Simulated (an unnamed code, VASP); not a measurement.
# Cross-check of FePO4 (P6_422) between VASP and the unnamed code, part 3 of 3

One calculation is typed for both programs; each brings its own data sets. How far apart do they land? The cell is taken from a series of runs on this material, whose earlier steps may have relaxed, scaled, displaced or heated it; both programs get it as it stands.

VASP 6.6.1 and the unnamed code.

So far: Starting point; the unnamed code: relaxation of cell and atoms, PBEsol, DFT+U; VASP: relaxation of cell and atoms, PBEsol, DFT+U.

### 3. VASP: relaxation of cell and atoms, PBEsol, DFT+U (continued)

Level of this step: PBEsol, DFT+U (Fe d 4 eV), spin-polarised from a ferromagnetic start; plane waves and PAW (Fe, P, O) (VASP).

Numbers of over 12 decimals in the logs are rounded to 6 here.

Parts of OUTCAR (step 3):

```text
ion  position               nearest neighbor table
   1  0.000  0.500  0.833-  10 1.85   9 1.85  15 1.85  16 1.85
   2  0.500  0.500  0.167-  14 1.85  17 1.85  12 1.85   7 1.85
   3  0.500  0.000  0.500-  13 1.85   8 1.85  18 1.85  11 1.85
   4  0.000  0.500  0.333-  17 1.53  14 1.53  18 1.53   8 1.53
   5  0.500  0.500  0.667-   9 1.53  10 1.53  11 1.53  13 1.53
   6  0.500  0.000  0.000-  16 1.53   7 1.53  12 1.53  15 1.53
   7  0.577  0.813  0.075-   6 1.53   2 1.85
   8  0.187  0.764  0.408-   4 1.53   3 1.85
   9  0.236  0.423  0.741-   5 1.53   1 1.85
  10  0.764  0.577  0.741-   5 1.53   1 1.85
  11  0.423  0.236  0.592-   5 1.53   3 1.85
  12  0.423  0.187  0.075-   6 1.53   2 1.85
  13  0.577  0.764  0.592-   5 1.53   3 1.85
  14  0.813  0.577  0.259-   4 1.53   2 1.85
  15  0.764  0.187  0.925-   6 1.53   1 1.85
  16  0.236  0.813  0.925-   6 1.53   1 1.85
  17  0.187  0.423  0.259-   4 1.53   2 1.85
  18  0.813  0.236  0.408-   4 1.53   3 1.85

  LATTYP: Found a hexagonal cell.
 ALAT       =     5.3138520000
 C/A-ratio  =     2.2038811017

 Subroutine GETGRP returns: Found 12 space group operations
 (whereof  4 operations were pure point group operations)

The static configuration has the point symmetry D_2 .
 The point group associated with its full space group is D_6 .

 Found     14 irreducible k-points:

   k-points           NKPTS =     14   k-points in BZ     NKDIM =     14   number of bands    NBANDS=     90

   dimension x,y,z NGX =    42 NGY =   42 NGZ =   96
   dimension x,y,z NGXF=    84 NGYF=   84 NGZF=  192

   ENCUT  =  600.0 eV  44.10 Ry    6.64 a.u.  10.61 10.61 23.39*2*pi/ulx,y,z

   NELECT =     111.0000    total number of electrons

 k-points in reciprocal lattice and weights: Automatic mesh
   0.00000000  0.00000000  0.00000000       0.009
   0.16666667 -0.00000000  0.00000000       0.056
   0.33333333 -0.00000000  0.00000000       0.056
   0.50000000 -0.00000000  0.00000000       0.028
   0.16666667  0.16666667  0.00000000       0.056
   0.33333333  0.16666667  0.00000000       0.111
   0.33333333  0.33333333  0.00000000       0.019
   0.00000000  0.00000000  0.33333333       0.019
   0.16666667 -0.00000000  0.33333333       0.111
[...]
0.33333333  0.16666667  0.33333333       0.222
   0.33333333  0.33333333  0.33333333       0.037

atom =   1  type =  1  l = 2

 onsite density matrix

spin component  1

  0.9964 -0.0000 -0.0010  0.0000 -0.0178
 -0.0000  1.0265 -0.0000  0.0056 -0.0000
 -0.0010 -0.0000  0.9877  0.0000 -0.0006
  0.0000  0.0056  0.0000  1.0329  0.0000
 -0.0178 -0.0000 -0.0006  0.0000  1.0170

spin component  2

  0.1453 -0.0000 -0.0009  0.0000 -0.0287
 -0.0000  0.1829 -0.0000  0.0324 -0.0000
 -0.0009 -0.0000  0.1401  0.0000 -0.0005
  0.0000  0.0324  0.0000  0.2203 -0.0000
 -0.0287 -0.0000 -0.0005 -0.0000  0.1784

 occupancies and eigenvectors

  o =  0.1286  v =  0.0000  0.0000  0.0000  0.0000  0.0000  0.8626 -0.0000  0.0895  0.0000  0.4980      0.0000  0.0000  0.0000  0.0000  0.0000  0.0000  0.0000  0.0000  0.0000  0.0000
  o =  0.1402  v =  0.0000  0.0000  0.0000  0.0000  0.0000  0.0775  0.0000 -0.9960 -0.0000  0.0447      0.0000  0.0000  0.0000  0.0000  0.0000  0.0000  0.0000  0.0000  0.0000  0.0000
  o =  0.1641  v =  0.0000  0.0000  0.0000  0.0000  0.0000  0.0000  0.8660  0.0000 -0.5000 -0.0000      0.0000  0.0000  0.0000  0.0000  0.0000  0.0000  0.0000  0.0000  0.0000  0.0000
  o =  0.1949  v =  0.0000  0.0000  0.0000  0.0000  0.0000 -0.5000  0.0000  0.0000 -0.0000  0.8660      0.0000  0.0000  0.0000  0.0000  0.0000  0.0000  0.0000  0.0000  0.0000  0.0000
  o =  0.2390  v =  0.0000  0.0000  0.0000  0.0000  0.0000 -0.0000  0.5000  0.0000  0.8660  0.0000      0.0000  0.0000  0.0000  0.0000  0.0000  0.0000  0.0000  0.0000  0.0000  0.0000
  o =  0.9856  v =  0.7674  0.0000  0.4634 -0.0000  0.4431  0.0000  0.0000  0.0000  0.0000  0.0000      0.0000  0.0000  0.0000  0.0000  0.0000  0.0000  0.0000  0.0000  0.0000  0.0000
  o =  0.9883  v =  0.4013  0.0000 -0.8862 -0.0000  0.2317  0.0000  0.0000  0.0000  0.0000  0.0000      0.0000  0.0000  0.0000  0.0000  0.0000  0.0000  0.0000  0.0000  0.0000  0.0000
  o =  1.0233  v = -0.0000  0.8660 -0.0000 -0.5000  0.0000  0.0000  0.0000  0.0000  0.0000  0.0000      0.0000  0.0000  0.0000  0.0000  0.0000  0.0000  0.0000  0.0000  0.0000  0.0000
  o =  1.0273  v = -0.5000 -0.0000  0.0000  0.0000  0.8660  0.0000  0.0000  0.0000  0.0000  0.0000      0.0000  0.0000  0.0000  0.0000  0.0000  0.0000  0.0000  0.0000  0.0000  0.0000
  o =  1.0362  v =  0.0000  0.5000 -0.0000  0.8660 -0.0000  0.0000  0.0000  0.0000  0.0000  0.0000      0.0000  0.0000  0.0000  0.0000  0.0000  0.0000  0.0000  0.0000  0.0000  0.0000

atom =   2  type =  1  l = 2

 onsite density matrix

spin component  1

  0.9964 -0.0000  0.0010  0.0000  0.0178
 -0.0000  1.0265 -0.0000 -0.0056  0.0000
[...]
62      -1.1522      1.00000
     63      -1.1228      1.00000
     64       4.1637      0.00000
     65       5.7738      0.00000
     66       5.7738      0.00000
     67       7.8654      0.00000
     68       7.8654      0.00000
    ...

 k-point     2 :       0.1667   -0.0000    0.0000
  band No.  band energies     occupation
    ...
     59      -1.2659      1.00000
     60      -1.2652      1.00000
     61      -1.1239      1.00000
     62      -1.1137      1.00000
     63      -0.9816      1.00000
     64       4.4990      0.00000
     65       5.9733      0.00000
     66       6.0064      0.00000
     67       7.8839      0.00000
     68       8.0004      0.00000
    ...

 k-point     3 :       0.3333   -0.0000    0.0000
  band No.  band energies     occupation
    ...
     59      -1.2949      1.00000
     60      -1.2330      1.00000
     61      -1.0636      1.00000
     62      -1.0380      1.00000
     63      -0.8574      1.00000
     64       5.3380      0.00000
     65       6.4826      0.00000
     66       6.6234      0.00000
     67       7.4861      0.00000
     68       8.0884      0.00000
    ...

 k-point     4 :       0.5000   -0.0000    0.0000
  band No.  band energies     occupation
    ...
     59      -1.3101      1.00000
     60      -1.1539      1.00000
     61      -1.1019      1.00000
     62      -0.9689      1.00000
     63      -0.8401      1.00000
     64       6.1504      0.00000
     65       6.7850      0.00000
     66       6.8908      0.00000
     67       7.2770      0.00000
     68       7.6175      0.00000
    ...

 k-point     5 :       0.1667    0.1667    0.0000
  band No.  band energies     occupation
    ...
     59      -1.2629      1.00000
     60      -1.2175      1.00000
     61      -1.1651      1.00000
     62      -0.9922      1.00000
     63      -0.8969      1.00000
     64       5.0869      0.00000
     65       6.3260      0.00000
     66       6.4372      0.00000
     67       7.8691      0.00000
     68       7.8740      0.00000
    ...

 k-point     6 :       0.3333    0.1667    0.0000
  band No.  band energies     occupation
    ...
     59      -1.2494      1.00000
     60      -1.2132      1.00000
     61      -1.0762      1.00000
     62      -0.9669      1.00000
     63      -0.8721      1.00000
     64       6.0161      0.00000
     65       6.8270      0.00000
     66       7.1335      0.00000
     67       7.2146      0.00000
     68       7.8427      0.00000
    ...

 spin component 2
 k-point     1 :       0.0000    0.0000    0.0000
  band No.  band energies     occupation
    ...
     44      -1.4289      1.00000
     45      -1.3490      1.00000
     46      -1.1513      1.00000
     47      -1.0088      1.00000
     48      -1.0088      1.00000
     49       1.6201      0.00000
     50       1.6291      0.00000
     51       1.6291      0.00000
     52       1.7820      0.00000
     53       1.9633      0.00000
    ...

  Total        0.0009070      0.0009070      0.0183472     -0.0000000      0.0000000      0.0000000
  in kB        0.0050472      0.0050472      0.1021008     -0.0000000      0.0000000      0.0000000
  external PRESSURE =       0.0373984 kB  Pullay stress =       0.0000000 kB

  energy-cutoff  :      600.00
  volume of cell :      287.91
      direct lattice vectors                 reciprocal lattice vectors
     5.324090398 -0.000000000  0.000000000     0.187825511  0.108441105 -0.000000000
    -2.662045199  4.610797714 -0.000000000     0.000000000  0.216882210 -0.000000000
    -0.000000000  0.000000000 11.728168187     0.000000000  0.000000000  0.085264807

 POSITION                                       TOTAL-FORCE (eV/Angst)
 -----------------------------------------------------------------------------------
     -1.33102      2.30540      9.77347        -0.000000     -0.000000     -0.000000
      1.33102      2.30540      1.95469        -0.000000      0.000000     -0.000000
      2.66205      0.00000      5.86408        -0.000000      0.000000     -0.000000
     -1.33102      2.30540      3.90939        -0.000000      0.000000     -0.000000
      1.33102      2.30540      7.81878        -0.000000     -0.000000     -0.000000
      2.66205      0.00000      0.00000        -0.000000      0.000000     -0.000000
      0.91341      3.74534      0.87982         0.001501      0.000900      0.000444
     -1.03822      3.52916      4.78921        -0.001530      0.000850      0.000444
      0.12481      1.94709      8.69860         0.000029     -0.001750      0.000444
      2.53723      2.66371      8.69860        -0.000029      0.001750      0.000444
      1.62382      1.08164      6.93896        -0.001530     -0.000850     -0.000444
      1.74864      0.86545      0.87982        -0.001501     -0.000900      0.000444
      1.03822      3.52916      6.93896         0.001530      0.000850     -0.000444
      2.78686      2.66371      3.02957         0.000029      0.001750     -0.000444
      3.57546      0.86545     10.84835         0.001501     -0.000900     -0.000444
     -0.91341      3.74534     10.84835        -0.001501      0.000900     -0.000444
     -0.12481      1.94709      3.02957        -0.000029     -0.001750     -0.000444
      3.70027      1.08164      4.78921         0.001530     -0.000850      0.000444
 -----------------------------------------------------------------------------------
    total drift:                               -0.003873     -0.002654      0.000003

  FREE ENERGIE OF THE ION-ELECTRON SYSTEM (eV)
  ---------------------------------------------------
  free  energy   TOTEN  =      -134.5195467715 eV

  energy  without entropy=     -134.5195467715  energy(sigma->0) =     -134.51954677

 reached required accuracy - stopping structural energy minimisation

 total charge
# of ion       s       p       d       tot
------------------------------------------
    1        0.407   0.630   5.896   6.933
    2        0.407   0.630   5.896   6.933
    3        0.407   0.630   5.896   6.933
    4        0.901   1.512   0.000   2.413
    5        0.901   1.512   0.000   2.413
    6        0.901   1.512   0.000   2.413
    7        1.550   3.608   0.000   5.158
    8        1.550   3.608   0.000   5.158
    9        1.550   3.608   0.000   5.158
   10        1.550   3.608   0.000   5.158
   11        1.550   3.608   0.000   5.158
   12        1.550   3.608   0.000   5.158
   13        1.550   3.608   0.000   5.158
   14        1.550   3.608   0.000   5.158
   15        1.550   3.608   0.000   5.158
   16        1.550   3.608   0.000   5.158
   17        1.550   3.608   0.000   5.158
   18        1.550   3.608   0.000   5.158
--------------------------------------------------
tot         22.523  49.729  17.689  89.940

 magnetization (x)
# of ion       s       p       d       tot
------------------------------------------
    1        0.016   0.059   4.188   4.263
    2        0.016   0.059   4.188   4.263
    3        0.016   0.059   4.188   4.263
    4        0.010   0.024   0.000   0.034
    5        0.010   0.024   0.000   0.034
    6        0.010   0.024   0.000   0.034
    7        0.009   0.130   0.000   0.139
    8        0.009   0.130   0.000   0.139
    9        0.009   0.130   0.000   0.139
   10        0.009   0.130   0.000   0.139
   11        0.009   0.130   0.000   0.139
   12        0.009   0.130   0.000   0.139
   13        0.009   0.130   0.000   0.139
   14        0.009   0.130   0.000   0.139
   15        0.009   0.130   0.000   0.139
   16        0.009   0.130   0.000   0.139
   17        0.009   0.130   0.000   0.139
   18        0.009   0.130   0.000   0.139
--------------------------------------------------
tot          0.190   1.803  12.563  14.557

[... 5 further parts left out ...]
```

CONTCAR:

```
FePO4
   1.00000000000000
     5.3240903983572263   -0.0000000000000000    0.0000000000000000
    -2.6620451991786132    4.6107977140892826   -0.0000000000000000
    -0.0000000000000000    0.0000000000000000   11.7281681872412520
  Fe              P               O
     3     3    12
Direct
     0.0000001087000001    0.5000000543999974    0.8333333332999970
     0.5000001087000001    0.5000000543999974    0.1666666667000030
     0.5000001087000001    0.0000000543999974    0.5000000000000000
     0.0000001087000001    0.5000000543999974    0.3333333332999970
     0.5000001087000001    0.5000000543999974    0.6666666667000030
     0.5000001087000001    0.0000000543999974    0.0000000000000000
     0.5777110874456527    0.8122985843727387    0.0750176937873794
     0.1877015787267540    0.7654125032740395    0.4083510270873765
     0.2345876599275935    0.4222890756532230    0.7416843603873805
     0.7654125575724086    0.5777110331467787    0.7416843603873805
     0.4222891299527137    0.2345876056259642    0.5916489729126236
     0.4222891299543473    0.1877015244272633    0.0750176937873794
     0.5777110874472865    0.7654125032740395    0.5916489729126236
     0.8122986386743750    0.5777110331467787    0.2583156396126194
     0.7654125575729134    0.1877015244272633    0.9249823062126207
     0.2345876599270886    0.8122985843727387    0.9249823062126207
     0.1877015787256252    0.4222890756532230    0.2583156396126194
     0.8122986386732464    0.2345876056259642    0.4083510270873765
```

The magnetic state follows from one typed start and may not be the lowest. The run keeps the 12 symmetry operations of its start, so it cannot find a distortion of lower symmetry.

### 4. Differences

Known differences besides the potentials themselves: VASP starts from the moments at which the unnamed code ended; U acts on the PAW sphere in VASP and on atomic orbitals in the unnamed code, so only states and trends compare; fixed occupations in the unnamed code, narrow Gaussian smearing in VASP; the data sets hold 135 valence electrons in the unnamed code (on its PAW soft_1 files) and 111 in VASP; the cutoff is 420 eV in the unnamed code and 600 eV in VASP; the unnamed code makes its cores anew for this functional, VASP keeps those of its PBE data sets; site moments are counted in spheres of each program's own size. Total energies have different zeros and are not compared.

Both answers:

| quantity | unnamed code | VASP | difference |
| --- | --- | --- | --- |
| volume (Å³) | 290.98 | 287.91 | +1.07 % |
| edge a after relaxation, in the typed setting (Å) | 5.343 | 5.324 | +0.35 % |
| edge c after relaxation, in the typed setting (Å) | 11.770 | 11.728 | +0.36 % |
| total moment, fixed by the input (μB) | 15.00 | 15.00 | 0.00 |
| moment on Fe1 (μB) | 3.75 | 4.26 | -0.51 |
| moment on Fe2 (μB) | 3.75 | 4.26 | -0.51 |
| moment on Fe3 (μB) | 3.75 | 4.26 | -0.51 |
| moment on O8 (μB) | 0.13 | 0.14 | -0.01 |
| moment on O7 (μB) | 0.13 | 0.14 | -0.01 |
| moment on O11 (μB) | 0.13 | 0.14 | -0.01 |
| moment on O10 (μB) | 0.13 | 0.14 | -0.01 |
| moment on O9 (μB) | 0.13 | 0.14 | -0.01 |

### 5. What came out

```
difference in volume (relaxation of cell and atoms, PBEsol, DFT+U) : 1.1 %
```

What this shows: The difference in volume is 1.1 % (relaxation of cell and atoms, PBEsol, DFT+U). The data sets hold unlike numbers of valence electrons (135 in the unnamed code and 111 in VASP), so part of the differences may come from the potentials. How closely two codes agree says nothing of how well the functional describes the real material.

Wall times of the underlying runs (cell relaxation, PBEsol+U, spin-polarised, FePO4, 18 atoms, k-mesh 6×6×3), on shared hosts:

| program | cutoff | hardware | wall time |
| --- | --- | --- | --- |
| VASP | 600 eV | 4 MPI ranks of Intel Xeon 6975P-C (Granite Rapids) | not given |
| unnamed code | 420 eV | 8 threads of Arm Neoverse V2 | 68 s |

[Lines on the potential files, build, host, timing and source positions are cut from VASP's logs without a mark.]

[Logs are printed without paths, hosts, clocks, repeated set-up lines and the standing remarks that a program may print on its own settings, such as how far it seeks lower states.]

[Hosts, paths, dates, database ids (printed as entryN), source tags and the programs' standing remarks are cut or masked in the printed files.]

[VASP runs that did not converge can be left out without a line of their own.]
